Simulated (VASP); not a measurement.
# Cu (Fm-3m) in VASP: single point with r2SCANh

Aim: the single point of Cu with r2SCANh.

Program: VASP 6.6.1. These are calculated values, not measurements. Logs are shortened: lines on timing, memory, paths and dates and some standing lists are left out, and cuts for length are marked.

**1. The cell of the first run**

It takes space group Fm-3m (No. 225, cubic). Conventional cell: a = 3.580 Å, b = 3.580 Å, c = 3.580 Å, α = 90.00°, β = 90.00°, γ = 90.00°. Cu (site symmetry m-3m) has 12 Cu at 2.53 Å within 3.3 Å.

**2. Single point, r2SCANh**

File POSCAR:

```
Cu
1.0
    0.0000000000      1.7898966506      1.7898966506
    1.7898966506      0.0000000000      1.7898966506
    1.7898966506      1.7898966506      0.0000000000
Cu
1
Direct
    0.0000000000      0.0000000000      0.0000000000
```

File INCAR.step1:

```
PREC = Accurate ; ENCUT = 520
EDIFF = 1E-5 ; ISMEAR = -1
SIGMA = 0.05 ; LREAL = False
LASPH = True ; NELM = 60
ALGO = Normal ; ISIF = 2
LWAVE = True ; GGA = PE
NBANDS = 12 ; KPAR = 2
```

File INCAR.step2:

```
PREC = Accurate ; ENCUT = 520
EDIFF = 1E-6 ; ISMEAR = -1
SIGMA = 0.05 ; LREAL = False
LASPH = True ; NELM = 60
ALGO = Normal ; ISIF = 2
LWAVE = False ; LCHARG = True
METAGGA = R2SCAN ; LHFCALC = True
AEXX = 0.1 ; LMIXTAU = True
PRECFOCK = Normal ; LVHAR = True
ISTART = 1 ; NBANDS = 12
KPAR = 2
```

File KPOINTS:

```
Automatic mesh
0
Gamma
  11 11 11
```

Potentials or basis: VASP PAW PBE potentials, release 64 (Cu).

On the command line:

```console
$ cat potpaw_PBE.64/Cu/POTCAR > POTCAR
$ cp INCAR.step1 INCAR
$ mpirun -np 2 vasp_std > vasp.out
$ cp INCAR.step2 INCAR
$ mpirun -np 2 vasp_std > vasp.out
```

OUTCAR:

```text
PREC = Accurate
   ENCUT = 520
   EDIFF = 1E-6
   ISMEAR = -1
   LREAL = False
   LASPH = True
   NELM = 60
   ISIF = 2
   METAGGA = R2SCAN
   LHFCALC = True
   AEXX = 0.1
   PRECFOCK = Normal
   ISTART = 1

 ion  position               nearest neighbor table
   1  0.000  0.000  0.000-

  LATTYP: Found a face centered cubic cell.
 ALAT       =     3.5797933012

  Lattice vectors:

 A1 = (   0.0000000000,   1.7898966506,   1.7898966506)
 A2 = (   1.7898966506,   0.0000000000,   1.7898966506)
 A3 = (   1.7898966506,   1.7898966506,   0.0000000000)

Analysis of symmetry for initial positions (statically):
=====================================================================
 Subroutine PRICEL returns:
 Original cell was already a primitive cell.

 Routine SETGRP: Setting up the symmetry group for a
 face centered cubic supercell.

 Subroutine GETGRP returns: Found 48 space group operations
 (whereof 48 operations were pure point group operations)
 out of a pool of 48 trial point group operations.

The static configuration has the point symmetry O_h .

Analysis of symmetry for dynamics (positions and initial velocities):
=====================================================================
 Subroutine PRICEL returns:
 Original cell was already a primitive cell.

 Routine SETGRP: Setting up the symmetry group for a
 face centered cubic supercell.

 Subroutine GETGRP returns: Found 48 space group operations
 (whereof 48 operations were pure point group operations)
 out of a pool of 48 trial point group operations.

The dynamic configuration has the point symmetry O_h .

 Subroutine INISYM returns: Found 48 space group operations
 (whereof 48 operations are pure point group operations),
 and found     1 'primitive' translations

----------------------------------------------------------------------------------------

                                     Primitive cell

  volume of cell :      11.4687

  direct lattice vectors                    reciprocal lattice vectors
     0.000000000  1.789896651  1.789896651    -0.279345738  0.279345738  0.279345738
     1.789896651  0.000000000  1.789896651     0.279345738 -0.279345738  0.279345738
     1.789896651  1.789896651  0.000000000     0.279345738  0.279345738 -0.279345738

  length of vectors
     2.531296119  2.531296119  2.531296119     0.483841010  0.483841010  0.483841010

  position of ions in fractional coordinates (direct lattice)
     0.000000000  0.000000000  0.000000000

  ion indices of the primitive-cell ions
   primitive index   ion index
                 1           1

----------------------------------------------------------------------------------------

 KPOINTS: Automatic mesh

Automatic generation of k-mesh.
 Grid dimensions read from file:
 generate k-points for:   11   11   11

 Generating k-lattice:

  Cartesian coordinates                     Fractional coordinates (reciprocal lattice)
    -0.025395067  0.025395067  0.025395067     0.090909091  0.000000000  0.000000000
     0.025395067 -0.025395067  0.025395067     0.000000000  0.090909091  0.000000000
     0.025395067  0.025395067 -0.025395067     0.000000000  0.000000000  0.090909091

  Length of vectors
     0.043985546  0.043985546  0.043985546

  Shift w.r.t. Gamma in fractional coordinates (k-lattice)
     0.000000000  0.000000000  0.000000000

 Subroutine IBZKPT returns following result:
 ===========================================

 Found     56 irreducible k-points:

 Following reciprocal coordinates:
            Coordinates               Weight
  0.000000  0.000000  0.000000      1.000000
  0.090909  0.000000  0.000000      8.000000
  0.181818  0.000000  0.000000      8.000000
  0.272727  0.000000  0.000000      8.000000
  0.363636  0.000000  0.000000      8.000000
  0.454545  0.000000  0.000000      8.000000
[... 16 lines left out ...]
 -0.272727  0.181818  0.000000     24.000000
 -0.181818  0.181818  0.000000     12.000000
 [... further k-points ...]
   k-points           NKPTS =     56   k-points in BZ     NKDIM =   1331   number of bands    NBANDS=     12
   number of dos      NEDOS =    301   number of ions     NIONS =      1
   total plane-waves  NPLWV =   8000
   dimension x,y,z NGX =    20 NGY =   20 NGZ =   20
   dimension x,y,z NGXF=    40 NGYF=   40 NGZF=   40
   ions per type =               1
   NGX,Y,Z   is equivalent  to a cutoff of  13.14, 13.14, 13.14 a.u.
   NGXF,Y,Z  is equivalent  to a cutoff of  26.27, 26.27, 26.27 a.u.
 SYSTEM =  unknown system
   PREC   = accura    normal or accurate (medium, high low for compatibility)
   ISTART =      1    job   : 0-new  1-cont  2-samecut
   ICHARG =      0    charge: 1-file 2-atom 10-const
   ISPIN  =      1    spin polarized calculation?
   LNONCOLLINEAR =      F non collinear calculations
   LSORBIT =      F    spin-orbit coupling
   LASPH  =      T    aspherical Exc in radial PAW
   ENCUT  =  520.0 eV  38.22 Ry    6.18 a.u.   4.71  4.71  4.71*2*pi/ulx,y,z
   NELM   =     60;   NELMIN=  2; NELMDL=  0     # of ELM steps
   EDIFF  = 0.1E-05   stopping-criterion for ELM
   LREAL  =      F    real-space projection
   EDIFFG = 0.1E-04   stopping-criterion for IOM
   NSW    =      0    number of steps for IOM
   IBRION =     -1    ionic relax: 0-MD 1-quasi-New 2-CG
   NFREE  =      0    steps in history (QN), initial steepest desc. (CG)
   ISIF   =      2    stress and relaxation
   ISYM   =      3    0-nonsym 1-usesym 2-fastsym
   POTIM  = 0.5000    time-step for ionic-motion
   TEBEG  =    0.0;   TEEND  =   0.0 temperature during run
   PSTRESS=    0.0 pullay stress
   NELECT =      11.0000    total number of electrons
   NUPDOWN=      -1.0000    fix difference up-down
   EMIN   =  10.00;   EMAX   =-10.00  energy-range for DOS
   EFERMI =   0.00;   METHOD = LEGACY
   ISMEAR =    -1;   SIGMA  =   0.05  broadening in eV -4-tet -1-fermi 0-gaus
   EFERMI_NEDOS =   21; number of points for ismear=-14 and -15
   IALGO  =     38    algorithm
   IMIX   =      1    mixing-type and parameters
     AMIX     =   0.40;   BMIX     =  1.00
     AMIX_MAG =   1.60;   BMIX_MAG =  1.00
  volume/ion in A,a.u.               =      11.47        77.39
  Fermi-wavevector in a.u.,A,eV,Ry     =   1.614487  3.050937 35.464496  2.606567
  Thomas-Fermi vector in A             =   2.709387
   LORBIT       =      0    0 simple, 1 ext, 2 COOP (PROOUT), +10 PAW based schemes
   METAGGA = R2SCAN    functional components
   LHFCALC =     T    Hartree Fock is set to
   PRECFOCK=normal    Normal, Fast or Accurate (Low or Medium for compatibility)
   ENCUT4O =  -1.0   cutoff for four orbital integrals eV
   NKREDX  =     1    reduce k-point grid by
   NKREDY  =     1    reduce k-point grid by
   NKREDZ  =     1    reduce k-point grid by
   AEXX    =    0.1000 exact exchange contribution
   HFSCREEN=    0.0000 screening length (either q_TF or 0.3 A-1)
   HFSCREENC=   0.0000 screening length for correlation (either q_TF or 0.3 A-1)
   ENCUTFOCK=  -1.0 apply spherical cutoff to Coloumb kernel
   IVDW    =     0    specifies the selected vdW correction
   LEPSILON=     F    determine dielectric tensor
   LRPA    =     F    only Hartree local field effects (RPA)
 non-spin polarized calculation
  energy-cutoff  :      520.00
  volume of cell :       11.47
 maximum number of plane-waves:       331
  NGX = 16; NGY = 16; NGZ = 16

 number of electron      11.0000011 magnetization

 Free energy of the ion-electron system (eV)
  ---------------------------------------------------
  ext. energy  EPLUGINS =         0.00000000
  ---------------------------------------------------
  free energy    TOTEN  =       -10.22111659 eV

  energy without entropy =      -10.22088514  energy(sigma->0) =      -10.22100087

 E-fermi :   7.8167     XC(G=0): -12.6429

 val. band max:        7.4893070665   @ k =   0.4545   0.2727   0.0000
 cond. band min:       8.0083249024   @ k =   0.4545   0.3636   0.0000
 fundamental gap:      0.5190178359
 Fermi energy:         7.8167109761

 k-point     1 :       0.0000    0.0000    0.0000
  band No.  band energies     occupation
      1      -2.7493      2.00000
      2       3.7355      2.00000
      3       3.7355      2.00000
      4       3.7355      2.00000
      5       4.5871      2.00000
      6       4.5871      2.00000
      7      31.8524      0.00000
      8      35.2295      0.00000
      9      35.2295      0.00000
     10      35.2297      0.00000
     11      37.7350      0.00000
     12      37.7350      0.00000

 k-point     2 :       0.0909    0.0000    0.0000
  band No.  band energies     occupation
      1      -2.4172      2.00000
      2       3.6687      2.00000
      3       3.7956      2.00000
      4       3.7957      2.00000
      5       4.5667      2.00000
      6       4.5667      2.00000
      7      29.9643      0.00000
      8      32.9767      0.00000
      9      34.3930      0.00000
     10      34.3932      0.00000
     11      38.9798      0.00000
     12      38.9798      0.00000

 k-point     3 :       0.1818    0.0000    0.0000
  band No.  band energies     occupation
      1      -1.4584      2.00000
      2       3.5282      2.00000
      3       3.8972      2.00000
      4       3.8973      2.00000
      5       4.5793      2.00000
      6       4.5794      2.00000
      7      25.1526      0.00000
      8      32.3566      0.00000
      9      33.3077      0.00000
     10      33.3078      0.00000
     11      39.5684      0.00000
     12      40.0282      0.00000
[... 286 lines left out ...]
 k-point    23 :      -0.2727    0.1818    0.0000
  band No.  band energies     occupation
      1       1.6748      2.00000
      2       3.2979      2.00000
      3       3.5547      2.00000
      4       4.1175      2.00000
      5       4.6453      2.00000
      6       6.3400      2.00000
      7      18.3101      0.00000
      8      22.6301      0.00000
      9      31.5926      0.00000
     10      31.9140      0.00000
     11      38.8542      0.00000
     12      39.3199      0.00000

 k-point    24 :      -0.1818    0.1818    0.0000
  band No.  band energies     occupation
      1       0.4431      2.00000
      2       3.2359      2.00000
      3       3.7821      2.00000
      4       4.2462      2.00000
      5       4.2836      2.00000
      6       5.4008      2.00000
      7      22.4521      0.00000
      8      23.3445      0.00000
      9      33.7549      0.00000
     10      34.2987      0.00000
     11      37.0437      0.00000
     12      39.5220      0.00000

 [... further k-points ...]

------------------------ aborting loop because EDIFF is reached ----------------------------------------

  FORCE on cell =-STRESS in cart. coord.  units (eV):
  Direction    XX          YY          ZZ          XY          YZ          ZX
  --------------------------------------------------------------------------------------
  -------------------------------------------------------------------------------------
  Total        0.0431348      0.0431348      0.0431348     -0.0000000      0.0000000     -0.0000000
  in kB        6.0259382      6.0259382      6.0259382     -0.0000000      0.0000000     -0.0000000
  external PRESSURE =       6.0259382 kB  Pullay stress =       0.0000000 kB

 VOLUME and BASIS-vectors are now :
 -----------------------------------------------------------------------------
  energy-cutoff  :      520.00
  volume of cell :       11.47
      direct lattice vectors                 reciprocal lattice vectors
     0.000000000  1.789896651  1.789896651    -0.279345738  0.279345738  0.279345738
     1.789896651  0.000000000  1.789896651     0.279345738 -0.279345738  0.279345738
     1.789896651  1.789896651  0.000000000     0.279345738  0.279345738 -0.279345738

 POSITION                                       TOTAL-FORCE (eV/Angst)
 -----------------------------------------------------------------------------------
      0.00000      0.00000      0.00000         0.000000      0.000000     -0.000000
 -----------------------------------------------------------------------------------
    total drift:                                0.000000     -0.000000      0.000000

  FREE ENERGIE OF THE ION-ELECTRON SYSTEM (eV)
  ---------------------------------------------------
  free  energy   TOTEN  =       -10.2211165938 eV

  energy  without entropy=      -10.2208851389  energy(sigma->0) =      -10.22100087
```

Wall time 88 min (2 MPI ranks of Intel Xeon Platinum 8259CL at 2.50GHz (Skylake/Cascade Lake), shared host); peak memory 0.15 GiB.

Results:

- Free energy: -10.2211 eV
- Pressure: 0.6 GPa
- Band gap on the k mesh: zero (an odd number of electrons rules out a gap without spin polarisation)

Levels at points of the mesh, in eV from the Fermi level:
| k point | band 4 | band 5 | band 6 | band 7 | band 8 | band 9 |
| --- | --- | --- | --- | --- | --- | --- |
| (0.00, 0.00, 0.00) | -4.08 | -3.23 | -3.23 | 24.04 | 27.41 | 27.41 |

Caveat: the PAW data sets were made with another functional, which shifts forces and pressure a little.

The gap in the log of VASP goes by the Fermi energy; the results here count the filled bands.